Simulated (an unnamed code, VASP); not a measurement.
**AlCo in two plane-wave programs**

One calculation is typed for both programs; each brings its own data sets. How far apart do they land? The cell is taken from a series of runs on this material, whose earlier steps may have relaxed, scaled, displaced or heated it; both programs get it as it stands.

Program: the unnamed code. Level of theory: plane waves, with VASP 6.6.1 beside it; PBEsol. Results are calculated unless marked as measured.

## (1) Starting point

It takes space group P4/mmm (No. 123, tetragonal). Conventional cell: a = 2.935 Å, b = 2.935 Å, c = 2.748 Å, α = 90.00°, β = 90.00°, γ = 90.00°. Al has 8 Co at 2.49 Å and 2 Al at 2.75 Å nearest. Nearest to Co lie 8 Al at 2.49 Å and 2 Co at 2.75 Å. Farther neighbours are not listed.

Coordinates:

```cif
data_structure
_symmetry_space_group_name_H-M 'P 1'
_symmetry_Int_Tables_number 1
_cell_length_a 2.9351
_cell_length_b 2.9351
_cell_length_c 2.7476
_cell_angle_alpha 90.000
_cell_angle_beta 90.000
_cell_angle_gamma 90.000
_cell_volume 23.67
loop_
_atom_site_label
_atom_site_type_symbol
_atom_site_fract_x
_atom_site_fract_y
_atom_site_fract_z
_atom_site_occupancy
Al1 Al 0.00000 0.00000 0.00000 1
Co2 Co 0.50000 0.50000 0.50000 1
```

## (2) VASP: zone-centre phonons, PBEsol

Second derivatives magnify differences that forces hide, and they need a tight electronic threshold.

Lines of VASP's logs that name or quote its potential files are left out.

File INCAR:

```
SYSTEM = AlCo
PREC = Accurate
ENCUT = 600
EDIFF = 1E-08
NELM = 120
ISMEAR = 1
SIGMA = 0.2
LREAL = .FALSE.
ALGO = Normal
GGA = PS
NBANDS = 12
LASPH = .TRUE.
LORBIT = 11
LWAVE = .FALSE.
LCHARG = .FALSE.
ISIF = 2
IBRION = 8
GGA_COMPAT = .FALSE.
KPAR = 2
```

File POSCAR:

```
AlCo
1.0
    2.9350972858      0.0000000000      0.0000000000
    0.0000000000      2.9350972858      0.0000000000
    0.0000000000      0.0000000000      2.7475684518
Al Co
1 1
Direct
    0.0000000000      0.0000000000      0.0000000000
    0.5000000000      0.5000000000      0.5000000000
```

File KPOINTS:

```
Automatic mesh
0
Gamma
16 16 16
0 0 0
```

PAW data sets: Al and Co (PBE family, release 64).

The run is started by

```bash
$ mpirun -np 2 vasp_std
```

Numbers of over 12 decimals in the logs are rounded to 6 here.

Output:

```text
[banner, memory and clock lines left out]
running    2 mpi-ranks, on    1 nodes
 distrk:  each k-point on    1 cores,    2 groups
 distr:  one band on    1 cores,    1 groups

 POSCAR found type information on POSCAR AlCo
 POSCAR found :  2 types and       2 ions
|                                                                             |
|               ----> ADVICE to this user running VASP <----                  |
|                                                                             |
|     You enforced a specific xc type in the INCAR file but a different       |
|     [... a line on the potential file left out ...]
|     I HOPE YOU KNOW WHAT YOU ARE DOING!                                     |
|                                                                             |

 LDA part: xc-table for (Slater+PW92), standard interpolation
 POSCAR, INCAR and KPOINTS ok, starting setup
 FFT: planning ... GRIDC
 FFT: planning ... GRID_SOFT
 FFT: planning ... GRID
 WAVECAR not read
 entering main loop
       N       E                     dE             d eps       ncg     rms          rms(c)
DAV:   1     0.390285752466E+02    0.39029E+02   -0.58332E+03  9768   0.118E+03
DAV:   2    -0.131322446259E+02   -0.52161E+02   -0.48217E+02  9972   0.190E+02
DAV:   3    -0.148622285989E+02   -0.17300E+01   -0.17104E+01 11880   0.410E+01
DAV:   4    -0.148895876275E+02   -0.27359E-01   -0.27345E-01 11048   0.459E+00
DAV:   5    -0.148905185633E+02   -0.93094E-03   -0.93091E-03 11872   0.934E-01    0.132E+01
DAV:   6    -0.182532162507E+02   -0.33627E+01   -0.72425E+01 10812   0.113E+02    0.191E+01
DAV:   7    -0.130478650356E+02    0.52054E+01   -0.33217E+01 10948   0.725E+01    0.184E+00
DAV:   8    -0.130228243955E+02    0.25041E-01   -0.22295E-01 10476   0.381E+00    0.118E+00
DAV:   9    -0.130088445280E+02    0.13980E-01   -0.23169E-02 12652   0.190E+00    0.328E-01
DAV:  10    -0.130082764335E+02    0.56809E-03   -0.56583E-04 11132   0.187E-01    0.132E-01
DAV:  11    -0.130082554140E+02    0.21019E-04   -0.29589E-05 11900   0.505E-02    0.158E-02
DAV:  12    -0.130082545725E+02    0.84150E-06   -0.21240E-06 12804   0.134E-02    0.561E-03
DAV:  13    -0.130082543839E+02    0.18861E-06   -0.29445E-07 12436   0.393E-03    0.979E-04
DAV:  14    -0.130082544149E+02   -0.30962E-07   -0.11576E-08  8004   0.900E-04    0.300E-04
DAV:  15    -0.130082544223E+02   -0.74440E-08   -0.89982E-10  5624   0.303E-04
   1 F= -.13008254E+02 E0= -.13007535E+02  d E =-.215765E-02
 Linear response reoptimize wavefunctions to high precision
DAV:   1    -0.130082544283E+02   -0.59486E-08   -0.29043E-10  6196   0.197E-04
DAV:   2    -0.130082544283E+02   -0.75033E-11   -0.49751E-11  5364   0.751E-05
 Linear response DOF=           4
 Linear response progress:
  Degree of freedom:   1/  4
       N       E                     dE             d eps       ncg     rms          rms(c)
RMM:   1    -0.632750998725E-02   -0.63275E-02    0.35890E-03 39163   0.647E-01
RMM:   2    -0.601213710660E-02    0.31537E-03   -0.93689E-05 25986   0.238E-01    0.622E-02
RMM:   3    -0.599384425126E-02    0.18293E-04   -0.13914E-04 28260   0.892E-02    0.296E-02
RMM:   4    -0.607225834523E-02   -0.78414E-04   -0.48244E-05 28292   0.507E-02    0.630E-03
RMM:   5    -0.607800978619E-02   -0.57514E-05   -0.29264E-06 28865   0.129E-02    0.228E-03
RMM:   6    -0.607888284242E-02   -0.87306E-06   -0.19192E-07 26197   0.513E-03    0.166E-03
RMM:   7    -0.607897415854E-02   -0.91316E-07   -0.45606E-08 26019   0.281E-03    0.672E-04
RMM:   8    -0.607876433632E-02    0.20982E-06   -0.13685E-08 30596   0.777E-04    0.312E-04
RMM:   9    -0.607917720569E-02   -0.41287E-06   -0.18304E-09 30251   0.207E-04    0.133E-05
RMM:  10    -0.607912244350E-02    0.54762E-07   -0.25359E-10 31050   0.707E-05    0.217E-05
RMM:  11    -0.607914050959E-02   -0.18066E-07   -0.12690E-10 30618   0.247E-05    0.995E-06
RMM:  12    -0.607914266085E-02   -0.21513E-08   -0.60339E-11 31517   0.976E-06    0.303E-06
 first order change of Fermi-energy   0.11705E-03
 force on displaced ion       1 direction 1 :  -6.425   0.000   0.000
 Linear response progress:
  Degree of freedom:   2/  4
       N       E                     dE             d eps       ncg     rms          rms(c)
RMM:   1    -0.511779640388E-02   -0.51178E-02   -0.40184E-04 21348   0.540E-01
RMM:   2    -0.490506192202E-02    0.21273E-03   -0.14042E-04 14699   0.186E-01    0.505E-02
RMM:   3    -0.490854384445E-02   -0.34819E-05   -0.71698E-05 15701   0.642E-02    0.264E-02
RMM:   4    -0.497440400607E-02   -0.65860E-04   -0.27841E-05 15690   0.393E-02    0.529E-03
RMM:   5    -0.498035563302E-02   -0.59516E-05   -0.17402E-06 16114   0.996E-03    0.219E-03
RMM:   6    -0.498146991330E-02   -0.11143E-05   -0.10362E-07 14543   0.372E-03    0.127E-03
RMM:   7    -0.498154065564E-02   -0.70742E-07   -0.29988E-08 14071   0.234E-03    0.382E-04
RMM:   8    -0.498145078912E-02    0.89867E-07   -0.90228E-09 16965   0.648E-04    0.250E-04
RMM:   9    -0.498169027090E-02   -0.23948E-06   -0.98386E-10 17203   0.168E-04    0.513E-05
RMM:  10    -0.498167345142E-02    0.16819E-07   -0.10219E-10 16936   0.546E-05    0.107E-05
RMM:  11    -0.498168590331E-02   -0.12452E-07   -0.71051E-11 16845   0.189E-05    0.375E-06
RMM:  12    -0.498168286952E-02    0.30338E-08   -0.19152E-11 16714   0.718E-06    0.835E-07
 first order change of Fermi-energy  -0.13373E-04
 force on displaced ion       1 direction 3 :   0.000  -0.000  -6.521
 Linear response progress:
  Degree of freedom:   3/  4
       N       E                     dE             d eps       ncg     rms          rms(c)
RMM:   1    -0.168474596692E+00   -0.16847E+00   -0.10736E-01 26343   0.257E+00
RMM:   2    -0.167946385544E+00    0.52821E-03   -0.25124E-03 26126   0.526E-01    0.159E-01
RMM:   3    -0.167929823282E+00    0.16562E-04   -0.17323E-04 27548   0.106E-01    0.943E-02
RMM:   4    -0.168298600117E+00   -0.36878E-03   -0.17753E-04 29140   0.100E-01    0.772E-03
RMM:   5    -0.168270222854E+00    0.28377E-04   -0.51357E-06 29916   0.223E-02    0.497E-03
RMM:   6    -0.168259203409E+00    0.11019E-04   -0.42927E-07 26661   0.780E-03    0.366E-03
RMM:   7    -0.168228140067E+00    0.31063E-04   -0.11410E-07 27653   0.427E-03    0.290E-04
RMM:   8    -0.168225132989E+00    0.30071E-05   -0.11952E-08 31320   0.991E-04    0.969E-05
RMM:   9    -0.168224405115E+00    0.72787E-06   -0.12464E-09 30769   0.260E-04    0.323E-05
RMM:  10    -0.168224499662E+00   -0.94547E-07   -0.38106E-10 31823   0.890E-05    0.131E-05
RMM:  11    -0.168224486021E+00    0.13641E-07   -0.41596E-10 31340   0.346E-05    0.201E-06
RMM:  12    -0.168224469473E+00    0.16548E-07   -0.36605E-10 32310   0.159E-05    0.124E-06
RMM:  13    -0.168224469098E+00    0.37526E-09   -0.38918E-10 30150   0.116E-05    0.171E-07
 first order change of Fermi-energy   0.13439E-02
 force on displaced ion       2 direction 1 :  -6.432   0.000   0.000
 Linear response progress:
  Degree of freedom:   4/  4
       N       E                     dE             d eps       ncg     rms          rms(c)
RMM:   1    -0.166327781033E+00   -0.16633E+00   -0.10351E-01 14682   0.258E+00
RMM:   2    -0.166395955137E+00   -0.68174E-04   -0.26778E-03 14535   0.516E-01    0.166E-01
RMM:   3    -0.166219248628E+00    0.17671E-03   -0.17157E-04 15180   0.112E-01    0.996E-02
RMM:   4    -0.166472195743E+00   -0.25295E-03   -0.27398E-04 15906   0.126E-01    0.910E-03
RMM:   5    -0.166460362822E+00    0.11833E-04   -0.72513E-06 16467   0.285E-02    0.737E-03
RMM:   6    -0.166445860695E+00    0.14502E-04   -0.25123E-07 15484   0.518E-03    0.613E-03
RMM:   7    -0.166398271799E+00    0.47589E-04   -0.70351E-07 14984   0.847E-03    0.893E-04
RMM:   8    -0.166395928887E+00    0.23429E-05   -0.85799E-08 16955   0.242E-03    0.506E-04
RMM:   9    -0.166399977519E+00   -0.40486E-05   -0.19928E-08 15961   0.120E-03    0.211E-04
RMM:  10    -0.166397904826E+00    0.20727E-05   -0.34630E-09 16570   0.417E-04    0.301E-05
RMM:  11    -0.166397993574E+00   -0.88748E-07   -0.12497E-09 17652   0.880E-05    0.214E-05
RMM:  12    -0.166398184865E+00   -0.19129E-06   -0.11843E-09 16864   0.548E-05    0.598E-06
RMM:  13    -0.166398149658E+00    0.35206E-07   -0.11439E-09 17631   0.237E-05    0.118E-06
RMM:  14    -0.166398145914E+00    0.37443E-08   -0.91655E-10 17236   0.128E-05    0.401E-07
 first order change of Fermi-energy   0.24211E-02
 force on displaced ion       2 direction 3 :   0.000   0.000  -6.527
 Linear response finished
```

Parts of OUTCAR (step 2):

```text
ion  position               nearest neighbor table
   1  0.000  0.000  0.000-   2 2.49   2 2.49   2 2.49   2 2.49   2 2.49   2 2.49   2 2.49   2 2.49

  LATTYP: Found a simple tetragonal cell.
 ALAT       =     2.9350972858
 C/A-ratio  =     0.9361081369

 Subroutine GETGRP returns: Found 16 space group operations
 (whereof 16 operations were pure point group operations)

The static configuration has the point symmetry D_4h.

 Found    405 irreducible k-points:

   k-points           NKPTS =    405   k-points in BZ     NKDIM =    405   number of bands    NBANDS=     12

   dimension x,y,z NGX =    24 NGY =   24 NGZ =   24
   dimension x,y,z NGXF=    48 NGYF=   48 NGZF=   48

   ENCUT  =  600.0 eV  44.10 Ry    6.64 a.u.   5.86  5.86  5.49*2*pi/ulx,y,z

   NELECT =      12.0000    total number of electrons

 k-points in reciprocal lattice and weights: Automatic mesh
   0.00000000  0.00000000  0.00000000       0.000
   0.06250000  0.00000000  0.00000000       0.001
   0.12500000  0.00000000  0.00000000       0.001
   0.18750000  0.00000000  0.00000000       0.001
   0.25000000  0.00000000  0.00000000       0.001
   0.31250000  0.00000000  0.00000000       0.001
   0.37500000  0.00000000  0.00000000       0.001
   0.43750000  0.00000000  0.00000000       0.001
   0.50000000  0.00000000  0.00000000       0.000
[...]
0.50000000  0.43750000  0.50000000       0.001
   0.50000000  0.50000000  0.50000000       0.000

 average (electrostatic) potential at core
       1 -69.3043       2 -77.8652

  Total       -1.8391574     -1.8391574      0.0126548      0.0000000      0.0000000      0.0000000
  in kB     -124.4904308   -124.4904308      0.8565885      0.0000000      0.0000000      0.0000000
  external PRESSURE =     -82.7080910 kB  Pullay stress =       0.0000000 kB

  energy-cutoff  :      600.00
  volume of cell :       23.67
      direct lattice vectors                 reciprocal lattice vectors
     2.935097286  0.000000000  0.000000000     0.340704209  0.000000000  0.000000000
     0.000000000  2.935097286  0.000000000     0.000000000  0.340704209  0.000000000
     0.000000000  0.000000000  2.747568452     0.000000000  0.000000000  0.363958175

 POSITION                                       TOTAL-FORCE (eV/Angst)
 -----------------------------------------------------------------------------------
      0.00000      0.00000      0.00000         0.000000      0.000000      0.000000
      1.46755      1.46755      1.37378         0.000000      0.000000      0.000000
 -----------------------------------------------------------------------------------
    total drift:                                0.000000     -0.000000     -0.000000

 Eigenvectors and eigenvalues of the dynamical matrix
 ----------------------------------------------------

   1 f  =    9.281085 THz    58.314777 2PiTHz  309.583671 cm-1    38.383466 meV
             X         Y         Z           dx          dy          dz
      0.000000  0.000000  0.000000     0.000000   -0.000000   -0.828120
      1.467549  1.467549  1.373784     0.000000    0.000000    0.560550

   2 f  =    9.212458 THz    57.883580 2PiTHz  307.294518 cm-1    38.099647 meV
             X         Y         Z           dx          dy          dz
      0.000000  0.000000  0.000000     0.000004    0.828082   -0.000000
      1.467549  1.467549  1.373784    -0.000003   -0.560607    0.000000

   3 f  =    9.212458 THz    57.883580 2PiTHz  307.294518 cm-1    38.099647 meV
             X         Y         Z           dx          dy          dz
      0.000000  0.000000  0.000000    -0.828082    0.000004   -0.000000
      1.467549  1.467549  1.373784     0.560607   -0.000003    0.000000

   4 f/i=    0.001701 THz     0.010688 2PiTHz    0.056739 cm-1     0.007035 meV
             X         Y         Z           dx          dy          dz
      0.000000  0.000000  0.000000     0.000000   -0.000000   -0.560550
      1.467549  1.467549  1.373784     0.000000    0.000000   -0.828120

   5 f/i=    0.002321 THz     0.014584 2PiTHz    0.077426 cm-1     0.009600 meV
             X         Y         Z           dx          dy          dz
      0.000000  0.000000  0.000000    -0.557690   -0.057116    0.000000
      1.467549  1.467549  1.373784    -0.823773   -0.084367    0.000000

   6 f/i=    0.002321 THz     0.014584 2PiTHz    0.077426 cm-1     0.009600 meV
             X         Y         Z           dx          dy          dz
      0.000000  0.000000  0.000000    -0.057116    0.557690   -0.000000
      1.467549  1.467549  1.373784    -0.084367    0.823773    0.000000

 ELASTIC MODULI CONTR FROM IONIC RELAXATION (kBar)
 Direction    XX          YY          ZZ          XY          YZ          ZX
 --------------------------------------------------------------------------------
 XX           0.0000      0.0000      0.0000      0.0000      0.0000      0.0000
 YY           0.0000      0.0000      0.0000      0.0000      0.0000      0.0000
 ZZ           0.0000      0.0000      0.0000      0.0000      0.0000      0.0000
 XY           0.0000      0.0000      0.0000      0.0000      0.0000      0.0000
 YZ           0.0000      0.0000      0.0000      0.0000      0.0000      0.0000
 ZX           0.0000      0.0000      0.0000      0.0000      0.0000      0.0000
 --------------------------------------------------------------------------------
```

This run has no spin polarisation, so a moment on Co, if there is one, isn't seen.

[end of part 1 of 2]

[Lines on the potential files, build, host, timing and source positions are cut from VASP's logs without a mark.]

[Logs are printed without paths, hosts, clocks, repeated set-up lines and the standing remarks that a program may print on its own settings, such as how far it seeks lower states.]

[Hosts, paths, dates, database ids (printed as entryN), source tags and the programs' standing remarks are cut or masked in the printed files.]

[VASP runs that did not converge can be left out without a line of their own.]
